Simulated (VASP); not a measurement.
# LuHg (Pm-3m) in VASP: further runs, part 2 of 2

VASP 6.6.1. The steps go on from the part before.

## 3. Electric field gradients, LDA (22.53 Å³/atom)

This run uses another cell than the first one, of 22.53 Å³/atom.

INCAR reads:

```
SYSTEM = LuHg
PREC = Accurate
ENCUT = 520
EDIFF = 1E-8
ISMEAR = -1
SIGMA = 0.05
LREAL = .FALSE.
LASPH = .TRUE.
NELM = 120
ALGO = Normal
ISIF = 2
LWAVE = .FALSE.
LCHARG = .FALSE.
GGA = CA
LEFG = .TRUE.
NBANDS = 26
GGA_COMPAT = .FALSE.
```

KPOINTS reads:

```
Automatic mesh
0
G
  10 10 10
  0 0 0
```

POSCAR reads:

```
LuHg
1.0
    3.5582507808      0.0000000000      0.0000000000
    0.0000000000      3.5582507808      0.0000000000
    0.0000000000      0.0000000000      3.5582507808
Lu Hg
1 1
Direct
    0.5000000000      0.5000000000      0.5000000000
    0.0000000000      0.0000000000      0.0000000000
```

Potentials or basis: VASP PAW PBE potentials, release 64 (Lu, Hg).

Started as:

```
> cat potpaw_PBE.64/Lu/POTCAR potpaw_PBE.64/Hg/POTCAR > POTCAR
> mpirun -np 1 vasp_std > vasp.out
```

OUTCAR:

```text
SYSTEM = LuHg
   PREC = Accurate
   ENCUT = 520
   EDIFF = 1E-8
   ISMEAR = -1
   LREAL = .FALSE.
   LASPH = .TRUE.
   NELM = 120
   ISIF = 2
   GGA = CA

 ion  position               nearest neighbor table
   1  0.500  0.500  0.500-   2 3.08   2 3.08   2 3.08   2 3.08   2 3.08   2 3.08   2 3.08   2 3.08

   2  0.000  0.000  0.000-   1 3.08   1 3.08   1 3.08   1 3.08   1 3.08   1 3.08   1 3.08   1 3.08

  LATTYP: Found a simple cubic cell.
 ALAT       =     3.5582507808

  Lattice vectors:

 A1 = (   3.5582507808,   0.0000000000,   0.0000000000)
[... 910 lines left out ...]
  free  energy   TOTEN  =        -7.3215177260 eV

  energy  without entropy=       -7.3094621241  energy(sigma->0) =       -7.31548993

 Electric field gradients (V/A^2)
---------------------------------------------------------------------
 ion       V_xx      V_yy      V_zz      V_xy      V_xz      V_yz
---------------------------------------------------------------------
   1       0.000     0.000    -0.000    -0.000    -0.000    -0.000
   2      -0.000    -0.000     0.000    -0.000    -0.000    -0.000
---------------------------------------------------------------------

 Electric field gradients after diagonalization (V/A^2)
 (convention: |V_zz| > |V_xx| > |V_yy|)
----------------------------------------------------------------------
 ion       V_xx      V_yy      V_zz     asymmetry (V_yy - V_xx)/ V_zz
----------------------------------------------------------------------
   1       0.000     0.000    -0.000       0.225
   2      -0.000     0.000    -0.000      -0.843
----------------------------------------------------------------------

           NMR quadrupolar parameters

 Cq : quadrupolar parameter    Cq=e*Q*V_zz/h
 eta: asymmetry parameters     (V_yy - V_xx)/ V_zz
 Q  : nuclear electric quadrupole moment in mb (millibarn)
----------------------------------------------------------------------
 ion       Cq(MHz)       eta       Q (mb)
----------------------------------------------------------------------
   1      -0.000       0.225       1.000
   2      -0.000      -0.843       1.000
----------------------------------------------------------------------
```

OSZICAR:

```text
N       E                     dE             d eps       ncg     rms          rms(c)
DAV:   1     0.212857858879E+03    0.21286E+03   -0.15777E+04  3900   0.453E+03
DAV:   2     0.108994781757E+02   -0.20196E+03   -0.19377E+03  3232   0.506E+02
DAV:   3    -0.713498512041E+01   -0.18034E+02   -0.17735E+02  3816   0.106E+02
DAV:   4    -0.790866841894E+01   -0.77368E+00   -0.76472E+00  4098   0.162E+01
DAV:   5    -0.792634247600E+01   -0.17674E-01   -0.17653E-01  3628   0.241E+00    0.651E+00
DAV:   6    -0.737214592056E+01    0.55420E+00   -0.14882E+00  3882   0.126E+01    0.352E+00
DAV:   7    -0.733519718510E+01    0.36949E-01   -0.12326E-01  4072   0.444E+00    0.173E+00
DAV:   8    -0.732163319148E+01    0.13564E-01   -0.22947E-02  4346   0.125E+00    0.159E-01
DAV:   9    -0.732149245225E+01    0.14074E-03   -0.11727E-03  4154   0.629E-01    0.905E-02
DAV:  10    -0.732151684887E+01   -0.24397E-04   -0.12542E-04  4316   0.111E-01    0.227E-02
DAV:  11    -0.732151791817E+01   -0.10693E-05   -0.15651E-05  3310   0.292E-02    0.451E-03
DAV:  12    -0.732151769815E+01    0.22002E-06   -0.76543E-07  4158   0.135E-02    0.231E-03
DAV:  13    -0.732151772377E+01   -0.25619E-07   -0.21708E-07  4656   0.756E-03    0.562E-04
DAV:  14    -0.732151772600E+01   -0.22337E-08   -0.87067E-09  2270   0.925E-04
   1 F= -.73215177E+01 E0= -.73154899E+01  d E =-.120556E-01
```

stdout:

```text
POSCAR found type information on POSCAR LuHg
 POSCAR found :  2 types and       2 ions
 scaLAPACK will be used
 -----------------------------------------------------------------------------
|                                                                             |
|                                                                             |
|     You enforced a specific xc type in the INCAR file but a different       |
|     I HOPE YOU KNOW WHAT YOU ARE DOING!                                     |
|                                                                             |
 -----------------------------------------------------------------------------

 LDA part: xc-table for (Slater(with rela. corr.)+CA(PZ))
 , standard interpolation
 POSCAR, INCAR and KPOINTS ok, starting setup
 FFT: planning ... GRIDC
 FFT: planning ... GRID_SOFT
 FFT: planning ... GRID
 WAVECAR not read
 entering main loop
ion   1

ion   2
```

Wall time 54 s (1 thread of Intel Xeon 8481C, shared host); peak memory 0.2 GiB.

Results:

```
Free energy                             : -7.3215 eV
Pressure                                : -0.3 GPa
Band gap on the k mesh                  : zero (an odd number of electrons rules out a gap without spin polarisation)
Largest electric field gradient by atom : under 0.05 V/Å² on every atom
```

Caveat: the PAW data sets were made with another functional, which shifts forces and pressure a little; spin-orbit coupling is left out, which moves the levels of the heavy elements.

## 4. Electric field gradients, LDA (23.23 Å³/atom)

This run uses another cell than the first one, of 23.23 Å³/atom.

INCAR reads:

```
ALGO = Normal
EDIFF = 1E-8
ENCUT = 520
GGA = CA
GGA_COMPAT = F
ISIF = 2
ISMEAR = -1
LASPH = T
LCHARG = F
LEFG = T
LREAL = F
LWAVE = F
NBANDS = 26
NELM = 120
PREC = Accurate
SIGMA = 0.05
```

KPOINTS reads:

```
k-points
0
Gamma
  10 10 10
```

POSCAR reads:

```
LuHg
1.0
    3.5949363647      0.0000000000      0.0000000000
    0.0000000000      3.5949363647      0.0000000000
    0.0000000000      0.0000000000      3.5949363647
Lu Hg
1 1
Direct
    0.5000000000      0.5000000000      0.5000000000
    0.0000000000      0.0000000000      0.0000000000
```

Potentials or basis: VASP PAW PBE potentials, release 64 (Lu, Hg).

Started as:

```
> cat potpaw_PBE.64/Lu/POTCAR potpaw_PBE.64/Hg/POTCAR > POTCAR
> mpirun -np 1 vasp_std > vasp.out
```

OUTCAR:

```text
EDIFF = 1E-8
   ENCUT = 520
   GGA = CA
   ISIF = 2
   ISMEAR = -1
   LASPH = T
   LREAL = F
   NELM = 120
   PREC = Accurate

 ion  position               nearest neighbor table
   1  0.500  0.500  0.500-   2 3.11   2 3.11   2 3.11   2 3.11   2 3.11   2 3.11   2 3.11   2 3.11

   2  0.000  0.000  0.000-   1 3.11   1 3.11   1 3.11   1 3.11   1 3.11   1 3.11   1 3.11   1 3.11

  LATTYP: Found a simple cubic cell.
 ALAT       =     3.5949363647

  Lattice vectors:

 A1 = (   3.5949363647,   0.0000000000,   0.0000000000)
 A2 = (   0.0000000000,   3.5949363647,   0.0000000000)
 A3 = (   0.0000000000,   0.0000000000,   3.5949363647)

Analysis of symmetry for initial positions (statically):
=====================================================================
 Subroutine PRICEL returns:
 Original cell was already a primitive cell.

 Routine SETGRP: Setting up the symmetry group for a
 simple cubic supercell.

 Subroutine GETGRP returns: Found 48 space group operations
 (whereof 48 operations were pure point group operations)
 out of a pool of 48 trial point group operations.

The static configuration has the point symmetry O_h .

Analysis of symmetry for dynamics (positions and initial velocities):
=====================================================================
 Subroutine PRICEL returns:
 Original cell was already a primitive cell.

 Routine SETGRP: Setting up the symmetry group for a
 simple cubic supercell.

 Subroutine GETGRP returns: Found 48 space group operations
 (whereof 48 operations were pure point group operations)
 out of a pool of 48 trial point group operations.

The dynamic configuration has the point symmetry O_h .

 Subroutine INISYM returns: Found 48 space group operations
 (whereof 48 operations are pure point group operations),
 and found     1 'primitive' translations

----------------------------------------------------------------------------------------

                                     Primitive cell

  volume of cell :      46.4594

  direct lattice vectors                    reciprocal lattice vectors
     3.594936365  0.000000000  0.000000000     0.278169041  0.000000000  0.000000000
     0.000000000  3.594936365  0.000000000     0.000000000  0.278169041  0.000000000
     0.000000000  0.000000000  3.594936365     0.000000000  0.000000000  0.278169041

  length of vectors
     3.594936365  3.594936365  3.594936365     0.278169041  0.278169041  0.278169041

  position of ions in fractional coordinates (direct lattice)
     0.500000000  0.500000000  0.500000000
     0.000000000  0.000000000  0.000000000

  ion indices of the primitive-cell ions
   primitive index   ion index
                 1           1
                 2           2

----------------------------------------------------------------------------------------

 KPOINTS: k-points

Automatic generation of k-mesh.
 Grid dimensions read from file:
 generate k-points for:   10   10   10
[... 69 lines left out ...]
   NFREE  =      0    steps in history (QN), initial steepest desc. (CG)
   ISIF   =      2    stress and relaxation
   ISYM   =      2    0-nonsym 1-usesym 2-fastsym
   POTIM  = 0.5000    time-step for ionic-motion
   TEBEG  =    0.0;   TEEND  =   0.0 temperature during run
   PSTRESS=    0.0 pullay stress
   NELECT =      37.0000    total number of electrons
   NUPDOWN=      -1.0000    fix difference up-down
   EMIN   =  10.00;   EMAX   =-10.00  energy-range for DOS
   EFERMI =   0.00;   METHOD = LEGACY
   ISMEAR =    -1;   SIGMA  =   0.05  broadening in eV -4-tet -1-fermi 0-gaus
   EFERMI_NEDOS =   21; number of points for ismear=-14 and -15
   IALGO  =     38    algorithm
   IMIX   =      4    mixing-type and parameters
     AMIX     =   0.40;   BMIX     =  1.00
     AMIX_MAG =   1.60;   BMIX_MAG =  1.00
  volume/ion in A,a.u.               =      23.23       156.76
  Fermi-wavevector in a.u.,A,eV,Ry     =   1.517461  2.867585 31.329970  2.302688
  Thomas-Fermi vector in A             =   2.626713
   LORBIT       =      0    0 simple, 1 ext, 2 COOP (PROOUT), +10 PAW based schemes
   GGA     = CA    functional components
   LHFCALC =     F    Hartree Fock is set to
   AEXX    =    0.0000 exact exchange contribution
   IVDW    =     0    specifies the selected vdW correction
   LEPSILON=     F    determine dielectric tensor
   LRPA    =     F    only Hartree local field effects (RPA)
 non-spin polarized calculation
  energy-cutoff  :      520.00
  volume of cell :       46.46
 maximum number of plane-waves:      1268
 NGX is ok and might be reduce to    28
   NGX = 13   NGY = 13   NGZ = 13

 number of electron      37.0000009 magnetization

 Free energy of the ion-electron system (eV)
  ---------------------------------------------------
  ext. energy  EPLUGINS =         0.00000000
  ---------------------------------------------------
  free energy    TOTEN  =        -7.30778342 eV

  energy without entropy =       -7.29603191  energy(sigma->0) =       -7.30190766

 E-fermi :   3.4043     XC(G=0): -11.7510

 val. band max:        3.2817633099   @ k =   0.5000   0.3000   0.1000
 cond. band min:       3.4237172516   @ k =   0.2000   0.2000   0.0000
 fundamental gap:      0.1419539417
 Fermi energy:         3.4042812587

 k-point     1 :       0.0000    0.0000    0.0000
  band No.  band energies     occupation
      1     -53.1607      2.00000
      2     -23.9384      2.00000
      3     -23.9384      2.00000
      4     -23.9384      2.00000
      5      -5.4781      2.00000
      6      -4.6446      2.00000
[... 685 lines left out ...]
     25      11.7890      0.00000
     26      14.4104      0.00000

 [... further k-points ...]

------------------------ aborting loop because EDIFF is reached ----------------------------------------

  FORCE on cell =-STRESS in cart. coord.  units (eV):
  Direction    XX          YY          ZZ          XY          YZ          ZX
  --------------------------------------------------------------------------------------
  -------------------------------------------------------------------------------------
  Total       -0.8337392     -0.8337392     -0.8337392      0.0000000      0.0000000     -0.0000000
  in kB      -28.7519434    -28.7519434    -28.7519434      0.0000000      0.0000000     -0.0000000
  external PRESSURE =     -28.7519434 kB  Pullay stress =       0.0000000 kB

 VOLUME and BASIS-vectors are now :
 -----------------------------------------------------------------------------
  energy-cutoff  :      520.00
  volume of cell :       46.46
      direct lattice vectors                 reciprocal lattice vectors
     3.594936365  0.000000000  0.000000000     0.278169041  0.000000000  0.000000000
     0.000000000  3.594936365  0.000000000     0.000000000  0.278169041  0.000000000
     0.000000000  0.000000000  3.594936365     0.000000000  0.000000000  0.278169041

 POSITION                                       TOTAL-FORCE (eV/Angst)
 -----------------------------------------------------------------------------------
      1.79747      1.79747      1.79747         0.000000      0.000000      0.000000
      0.00000      0.00000      0.00000         0.000000      0.000000      0.000000
 -----------------------------------------------------------------------------------
    total drift:                                0.000000      0.000000      0.000000

  FREE ENERGIE OF THE ION-ELECTRON SYSTEM (eV)
  ---------------------------------------------------
  free  energy   TOTEN  =        -7.3077834230 eV

  energy  without entropy=       -7.2960319058  energy(sigma->0) =       -7.30190766

 Electric field gradients (V/A^2)
---------------------------------------------------------------------
 ion       V_xx      V_yy      V_zz      V_xy      V_xz      V_yz
---------------------------------------------------------------------
   1      -0.000    -0.000    -0.000    -0.000    -0.000    -0.000
   2       0.000     0.000     0.000     0.000     0.000     0.000
---------------------------------------------------------------------

 Electric field gradients after diagonalization (V/A^2)
 (convention: |V_zz| > |V_xx| > |V_yy|)
----------------------------------------------------------------------
 ion       V_xx      V_yy      V_zz     asymmetry (V_yy - V_xx)/ V_zz
----------------------------------------------------------------------
   1      -0.000    -0.000    -0.000      -0.141
   2       0.000     0.000     0.000      -0.173
----------------------------------------------------------------------

           NMR quadrupolar parameters

 Cq : quadrupolar parameter    Cq=e*Q*V_zz/h
 eta: asymmetry parameters     (V_yy - V_xx)/ V_zz
 Q  : nuclear electric quadrupole moment in mb (millibarn)
----------------------------------------------------------------------
 ion       Cq(MHz)       eta       Q (mb)
----------------------------------------------------------------------
   1      -0.000      -0.141       1.000
   2       0.000      -0.173       1.000
----------------------------------------------------------------------
```

OSZICAR:

```text
N       E                     dE             d eps       ncg     rms          rms(c)
DAV:   1     0.217279929306E+03    0.21728E+03   -0.15888E+04  3978   0.454E+03
DAV:   2     0.122405178500E+02   -0.20504E+03   -0.19624E+03  3160   0.525E+02
DAV:   3    -0.696679399027E+01   -0.19207E+02   -0.18822E+02  3780   0.109E+02
DAV:   4    -0.785914747438E+01   -0.89235E+00   -0.87993E+00  4070   0.177E+01
DAV:   5    -0.788122361968E+01   -0.22076E-01   -0.22044E-01  3728   0.266E+00    0.633E+00
DAV:   6    -0.735748602959E+01    0.52374E+00   -0.14341E+00  3820   0.123E+01    0.339E+00
DAV:   7    -0.732087044153E+01    0.36616E-01   -0.12032E-01  4018   0.431E+00    0.167E+00
DAV:   8    -0.730785862617E+01    0.13012E-01   -0.23677E-02  4364   0.128E+00    0.144E-01
DAV:   9    -0.730775907251E+01    0.99554E-04   -0.12593E-03  4176   0.638E-01    0.912E-02
DAV:  10    -0.730778238199E+01   -0.23309E-04   -0.12947E-04  4248   0.113E-01    0.236E-02
DAV:  11    -0.730778362381E+01   -0.12418E-05   -0.16576E-05  3186   0.291E-02    0.491E-03
DAV:  12    -0.730778341374E+01    0.21008E-06   -0.75654E-07  4058   0.136E-02    0.220E-03
DAV:  13    -0.730778342092E+01   -0.71850E-08   -0.21371E-07  4826   0.692E-03    0.573E-04
DAV:  14    -0.730778342299E+01   -0.20700E-08   -0.78435E-09  2150   0.726E-04
   1 F= -.73077834E+01 E0= -.73019077E+01  d E =-.117515E-01
```

It took 57 s on 1 thread of Intel Xeon 8481C, shared host; peak memory 0.2 GiB.

Results:

```
Free energy                             : -7.3078 eV
Pressure                                : -2.9 GPa
Band gap on the k mesh                  : zero (an odd number of electrons rules out a gap without spin polarisation)
Largest electric field gradient by atom : under 0.05 V/Å² on every atom
```

Caveat: the PAW data sets were made with another functional, which shifts forces and pressure a little; spin-orbit coupling is left out, which moves the levels of the heavy elements.

## 5. The runs side by side

| cell | gap on the mesh (eV) | pressure (GPa) |
| --- | --- | --- |
| a = 3.533 Å, 2 atoms | none | 1.6 |
| a = 3.558 Å, 2 atoms | none | -0.3 |
| a = 3.595 Å, 2 atoms | none | -2.9 |

Alike in all rows: task electric field gradients; level LDA; potentials or basis VASP PAW PBE potentials, release 64 (Lu, Hg); no spin polarisation; k mesh 10 × 10 × 10; cutoff (eV) 520; smearing fermi-dirac 0.05 eV.

Caveats: the PAW data sets were made with another functional, which shifts forces and pressure a little; spin-orbit coupling is left out, which moves the levels of the heavy elements.

Absolute energies hang on the potentials; compare differences alone.

The gap in the log of VASP goes by the Fermi energy; the results here count the filled bands.